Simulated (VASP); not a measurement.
# Li4Rh3 in VASP: reference runs

Aim: a first look at Li4Rh3 with PBE, on the cell as given.

All numbers are computed with VASP 6.6.1; they aren't measurements. Logs are shortened: lines on timing, memory, paths and dates and some standing lists are left out, and cuts for length are marked.

### 1 The undisturbed slab

The cell holds a slab with vacuum, 7 atoms: a = 2.652 Å, b = 2.652 Å, c = 27.980 Å, α = 90.00°, β = 90.00°, γ = 120.00°.

### 2 Single point, PBE (the (0 0 1) slab of LiRh, cut from the database cell, not relaxed)

The input, INCAR:

```
SYSTEM = Li4Rh3
PREC     = Accurate       ! precision mode
ENCUT    = 520            ! plane-wave cutoff, eV
EDIFF    = 1E-7           ! SCF threshold, eV
ISMEAR   = -1             ! smearing method
SIGMA    = 0.05           ! smearing width, eV
LREAL    = .FALSE.        ! projectors in reciprocal space
LASPH    = .TRUE.         ! aspherical terms in the spheres
NELM     = 80             ! most SCF steps
ALGO     = Normal         ! electronic algorithm
ISIF     = 2              ! what is computed and relaxed
LWAVE    = .FALSE.        ! write WAVECAR
LCHARG   = .FALSE.        ! write CHGCAR
LDIPOL   = .TRUE.       
IDIPOL   = 3            
DIPOL    = 0.5 0.5 0.500
GGA      = PE             ! functional
NBANDS   = 38             ! bands
```

The input, KPOINTS:

```
regular mesh
0
G
  11 11 1
  0 0 0
```

The input, POSCAR:

```
Li4Rh3
1.0
    2.6523004602      0.0000000000      0.0000000000
   -1.3261502301      2.2969595770      0.0000000000
    0.0000000000      0.0000000000     27.9798132300
Li Rh
4 3
Direct
    0.0000000000      0.0000000000      0.2680503954
    0.0000000000      0.0000000000      0.4226834651
    0.0000000000      0.0000000000      0.5773165349
    0.0000000000      0.0000000000      0.7319496046
    0.6666666700      0.3333333400      0.3453669303
    0.6666666700      0.3333333400      0.5000000000
    0.6666666700      0.3333333400      0.6546330697
```

Potentials or basis: VASP PAW PBE potentials, release 64 (Li_sv, Rh_pv).

Run with:

```sh
$ cat potpaw_PBE.64/Li_sv/POTCAR potpaw_PBE.64/Rh_pv/POTCAR > POTCAR
$ mpirun -np 1 vasp_std > vasp.out
```

OUTCAR:

```text
SYSTEM = Li4Rh3
   PREC = Accurate
   ENCUT = 520
   EDIFF = 1E-7
   ISMEAR = -1
   LREAL = .FALSE.
   LASPH = .TRUE.
   NELM = 80
   ISIF = 2
   GGA = PE

 ion  position               nearest neighbor table
   1  0.000  0.000  0.268-   5 2.65   5 2.65   5 2.65
   2  0.000  0.000  0.423-   5 2.65   6 2.65   5 2.65   5 2.65   6 2.65   6 2.65
   3  0.000  0.000  0.577-   7 2.65   6 2.65   7 2.65   7 2.65   6 2.65   6 2.65
   4  0.000  0.000  0.732-   7 2.65   7 2.65   7 2.65
   5  0.667  0.333  0.345-   2 2.65   1 2.65   2 2.65   2 2.65   1 2.65   1 2.65
   6  0.667  0.333  0.500-   2 2.65   3 2.65   2 2.65   3 2.65   2 2.65   3 2.65
   7  0.667  0.333  0.655-   3 2.65   4 2.65   3 2.65   3 2.65   4 2.65   4 2.65

  LATTYP: Found a hexagonal cell.
 ALAT       =     2.6523004602
 C/A-ratio  =    10.5492622913

  Lattice vectors:

 A1 = (   2.6523004602,   0.0000000000,   0.0000000000)
 A2 = (  -1.3261502301,   2.2969595770,   0.0000000000)
 A3 = (   0.0000000000,   0.0000000000,  27.9798132300)

Analysis of symmetry for initial positions (statically):
=====================================================================
 Subroutine PRICEL returns:
 Original cell was already a primitive cell.

 Routine SETGRP: Setting up the symmetry group for a
 hexagonal supercell.

 Subroutine GETGRP returns: Found 12 space group operations
 (whereof 12 operations were pure point group operations)
 out of a pool of 24 trial point group operations.

The static configuration has the point symmetry D_3h.

Analysis of symmetry for dynamics (positions and initial velocities):
=====================================================================
 Subroutine PRICEL returns:
 Original cell was already a primitive cell.

 Routine SETGRP: Setting up the symmetry group for a
 hexagonal supercell.

 Subroutine GETGRP returns: Found 12 space group operations
 (whereof 12 operations were pure point group operations)
 out of a pool of 24 trial point group operations.

The dynamic configuration has the point symmetry D_3h.

 Subroutine INISYM returns: Found 12 space group operations
 (whereof 12 operations are pure point group operations),
 and found     1 'primitive' translations

----------------------------------------------------------------------------------------

                                     Primitive cell

  volume of cell :     170.4594

  direct lattice vectors                    reciprocal lattice vectors
     2.652300460  0.000000000  0.000000000     0.377031190  0.217679059  0.000000000
    -1.326150230  2.296959577  0.000000000     0.000000000  0.435358119  0.000000000
     0.000000000  0.000000000 27.979813230     0.000000000  0.000000000  0.035740053

  length of vectors
     2.652300460  2.652300460 27.979813230     0.435358119  0.435358119  0.035740053

  position of ions in fractional coordinates (direct lattice)
     0.000000000  0.000000000  0.268050395
     0.000000000  0.000000000  0.422683465
     0.000000000  0.000000000  0.577316535
     0.000000000  0.000000000  0.731949605
     0.666666670  0.333333340  0.345366930
     0.666666670  0.333333340  0.500000000
     0.666666670  0.333333340  0.654633070

  ion indices of the primitive-cell ions
   primitive index   ion index
                 1           1
                 2           2
                 3           3
                 4           4
                 5           5
                 6           6
                 7           7

----------------------------------------------------------------------------------------

 KPOINTS: regular mesh

Automatic generation of k-mesh.
 Grid dimensions read from file:
 generate k-points for:   11   11    1

 Generating k-lattice:

  Cartesian coordinates                     Fractional coordinates (reciprocal lattice)
     0.034275563  0.019789005  0.000000000     0.090909091  0.000000000  0.000000000
     0.000000000  0.039578011  0.000000000     0.000000000  0.090909091  0.000000000
     0.000000000  0.000000000  0.035740053     0.000000000  0.000000000  1.000000000

  Length of vectors
     0.039578011  0.039578011  0.035740053

  Shift w.r.t. Gamma in fractional coordinates (k-lattice)
     0.000000000  0.000000000  0.000000000

 Subroutine IBZKPT returns following result:
 ===========================================

 Found     16 irreducible k-points:

 Following reciprocal coordinates:
            Coordinates               Weight
  0.000000  0.000000  0.000000      1.000000
  0.090909  0.000000  0.000000      6.000000
  0.181818 -0.000000  0.000000      6.000000
  0.272727 -0.000000  0.000000      6.000000
  0.363636 -0.000000  0.000000      6.000000
  0.454545 -0.000000  0.000000      6.000000
[... 8 lines left out ...]
  0.272727  0.272727  0.000000      6.000000
  0.363636  0.272727  0.000000      6.000000
   k-points           NKPTS =     16   k-points in BZ     NKDIM =     16   number of bands    NBANDS=     38
   number of dos      NEDOS =    301   number of ions     NIONS =      7
   total plane-waves  NPLWV =  84000
   dimension x,y,z NGX =    20 NGY =   20 NGZ =  210
   dimension x,y,z NGXF=    40 NGYF=   40 NGZF=  420
   ions per type =               4   3
   NGX,Y,Z   is equivalent  to a cutoff of  12.54, 12.54, 12.48 a.u.
   NGXF,Y,Z  is equivalent  to a cutoff of  25.07, 25.07, 24.95 a.u.
 SYSTEM =  Li4Rh3
   PREC   = accura    normal or accurate (medium, high low for compatibility)
   ISTART =      0    job   : 0-new  1-cont  2-samecut
   ICHARG =      2    charge: 1-file 2-atom 10-const
   ISPIN  =      1    spin polarized calculation?
   LNONCOLLINEAR =      F non collinear calculations
   LSORBIT =      F    spin-orbit coupling
   LASPH  =      T    aspherical Exc in radial PAW
   ENCUT  =  520.0 eV  38.22 Ry    6.18 a.u.   4.93  4.93 52.02*2*pi/ulx,y,z
   NELM   =     80;   NELMIN=  2; NELMDL= -5     # of ELM steps
   EDIFF  = 0.1E-06   stopping-criterion for ELM
   LREAL  =      F    real-space projection
   EDIFFG = 0.1E-05   stopping-criterion for IOM
   NSW    =      0    number of steps for IOM
   IBRION =     -1    ionic relax: 0-MD 1-quasi-New 2-CG
   NFREE  =      0    steps in history (QN), initial steepest desc. (CG)
   ISIF   =      2    stress and relaxation
   ISYM   =      2    0-nonsym 1-usesym 2-fastsym
   POTIM  = 0.5000    time-step for ionic-motion
   TEBEG  =    0.0;   TEEND  =   0.0 temperature during run
   PSTRESS=    0.0 pullay stress
   NELECT =      57.0000    total number of electrons
   NUPDOWN=      -1.0000    fix difference up-down
   EMIN   =  10.00;   EMAX   =-10.00  energy-range for DOS
   EFERMI =   0.00;   METHOD = LEGACY
   ISMEAR =    -1;   SIGMA  =   0.05  broadening in eV -4-tet -1-fermi 0-gaus
   EFERMI_NEDOS =   21; number of points for ismear=-14 and -15
   IALGO  =     38    algorithm
   IMIX   =      4    mixing-type and parameters
     AMIX     =   0.40;   BMIX     =  1.00
     AMIX_MAG =   1.60;   BMIX_MAG =  1.00
  volume/ion in A,a.u.               =      24.35       164.33
  Fermi-wavevector in a.u.,A,eV,Ry     =   1.136300  2.147295 17.567524  1.291177
  Thomas-Fermi vector in A             =   2.273005
   LORBIT       =      0    0 simple, 1 ext, 2 COOP (PROOUT), +10 PAW based schemes
   GGA     = PE    functional components
   LHFCALC =     F    Hartree Fock is set to
   AEXX    =    0.0000 exact exchange contribution
   IVDW    =     0    specifies the selected vdW correction
   LEPSILON=     F    determine dielectric tensor
   LRPA    =     F    only Hartree local field effects (RPA)
 non-spin polarized calculation
  energy-cutoff  :      520.00
  volume of cell :      170.46
 maximum number of plane-waves:      4661
 NGX is ok and might be reduce to    20
   NGX =  9   NGY =  9   NGZ =105

 number of electron      57.0000016 magnetization

 dipolmoment           0.000000      0.000000     -0.000000 electrons x Angstroem

 Free energy of the ion-electron system (eV)
  ---------------------------------------------------
  ext. energy  EPLUGINS =         0.00000000
  ---------------------------------------------------
  free energy    TOTEN  =       -29.89059060 eV

  energy without entropy =      -29.84478009  energy(sigma->0) =      -29.86768535

 E-fermi :   1.5893     XC(G=0):  -6.5846

 val. band max:        1.5730896864   @ k =   0.3636  -0.0000   0.0000
 cond. band min:       1.5938338896   @ k =   0.0000   0.0000   0.0000
 fundamental gap:      0.0207442031
 Fermi energy:         1.5892512672

 k-point     1 :       0.0000    0.0000    0.0000
  band No.  band energies     occupation
      1     -44.7022      2.00000
      2     -44.7021      2.00000
      3     -44.1491      2.00000
      4     -44.1448      2.00000
      5     -44.0997      2.00000
      6     -44.0400      2.00000
[... 30 lines left out ...]
     37       5.0506      0.00000
     38       5.3255      0.00000

 k-point     2 :       0.0909    0.0000    0.0000
  band No.  band energies     occupation
      1     -44.6971      2.00000
      2     -44.6971      2.00000
      3     -44.1415      2.00000
      4     -44.1378      2.00000
      5     -44.0931      2.00000
      6     -44.0921      2.00000
[... 30 lines left out ...]
     37       5.2874      0.00000
     38       5.5687      0.00000

 k-point     3 :       0.1818   -0.0000    0.0000
  band No.  band energies     occupation
      1     -44.6838      2.00000
      2     -44.6838      2.00000
      3     -44.2308      2.00000
      4     -44.2308      2.00000
      5     -44.1899      2.00000
      6     -44.1202      2.00000
[... 30 lines left out ...]
     37       5.9861      0.00000
     38       6.2972      0.00000

 k-point     4 :       0.2727   -0.0000    0.0000
  band No.  band energies     occupation
      1     -44.6673      2.00000
      2     -44.6672      2.00000
      3     -44.4079      2.00000
      4     -44.4079      2.00000
      5     -44.3691      2.00000
      6     -44.1283      2.00000
[... 30 lines left out ...]
     37       7.0942      0.00000
     38       7.4891      0.00000
[... 375 lines left out ...]
      4     -44.5902      2.00000
      5     -44.5685      2.00000
      6     -44.3062      2.00000
[... 30 lines left out ...]
     37       7.4774      0.00000
     38       9.0861      0.00000

 k-point    15 :       0.2727    0.2727    0.0000
  band No.  band energies     occupation
      1     -44.6435      2.00000
      2     -44.6435      2.00000
      3     -44.5529      2.00000
      4     -44.5529      2.00000
      5     -44.5210      2.00000
      6     -44.3635      2.00000
[... 30 lines left out ...]
     37       7.6315      0.00000
     38       8.6181      0.00000

 k-point    16 :       0.3636    0.2727    0.0000
  band No.  band energies     occupation
      1     -44.6392      2.00000
      2     -44.6392      2.00000
      3     -44.5386      2.00000
      4     -44.5385      2.00000
      5     -44.5048      2.00000
      6     -44.4202      2.00000
[... 30 lines left out ...]
     37       8.5801      0.00000
     38       9.0268      0.00000

------------------------ aborting loop because EDIFF is reached ----------------------------------------

 vacuum level on the upper side and lower side of the slab       (xc-potential included)        -0.150        -0.150

  FORCE on cell =-STRESS in cart. coord.  units (eV):
  Direction    XX          YY          ZZ          XY          YZ          ZX
  --------------------------------------------------------------------------------------
  -------------------------------------------------------------------------------------
  Total        2.8492107      2.8492107     -1.3979493      0.0000000      0.0000000      0.0000000
  in kB       26.7802277     26.7802277    -13.1395691      0.0000000      0.0000000      0.0000000
  external PRESSURE =      13.4736288 kB  Pullay stress =       0.0000000 kB

 VOLUME and BASIS-vectors are now :
 -----------------------------------------------------------------------------
  energy-cutoff  :      520.00
  volume of cell :      170.46
      direct lattice vectors                 reciprocal lattice vectors
     2.652300460  0.000000000  0.000000000     0.377031190  0.217679059  0.000000000
    -1.326150230  2.296959577  0.000000000     0.000000000  0.435358119  0.000000000
     0.000000000  0.000000000 27.979813230     0.000000000  0.000000000  0.035740053

 POSITION                                       TOTAL-FORCE (eV/Angst)
 -----------------------------------------------------------------------------------
      0.00000      0.00000      7.50000         0.000000     -0.000000      0.408047
      0.00000      0.00000     11.82660         0.000000     -0.000000      0.064240
      0.00000      0.00000     16.15321         0.000000     -0.000000     -0.064240
      0.00000      0.00000     20.47981         0.000000     -0.000000     -0.408047
      1.32615      0.76565      9.66330        -0.000000     -0.000000     -0.493641
      1.32615      0.76565     13.98991        -0.000000      0.000000      0.000000
      1.32615      0.76565     18.31651        -0.000000     -0.000000      0.493641
 -----------------------------------------------------------------------------------
    total drift:                               -0.000000     -0.000047      0.000000

  FREE ENERGIE OF THE ION-ELECTRON SYSTEM (eV)
  ---------------------------------------------------
  free  energy   TOTEN  =       -29.8905905994 eV

  energy  without entropy=      -29.8447800934  energy(sigma->0) =      -29.86768535

 vacuum level on the upper side and lower side of the slab         5.418         5.418
```

Run time: 2.3 min. Hardware: 1 thread of Intel Xeon Platinum 8488C (Sapphire Rapids), shared host; peak memory 0.31 GiB.

What came out:

```
Free energy            : -29.8906 eV
Largest force          : 0.494 eV/Å
Band gap on the k mesh : none (metal or under the smearing width)
```

Forces on the atoms (eV/Å):
```
Li   0.000  0.000  0.408
Li   0.000  0.000  0.064
Li   0.000  0.000 -0.064
Li   0.000  0.000 -0.408
Rh   0.000  0.000 -0.494
Rh   0.000  0.000  0.000
Rh   0.000  0.000  0.494
```

Caveat: the cutoff is under 1.25 times the usual one of these potentials, so pressure, stress and relaxed cells hold a basis-set (Pulay) error.
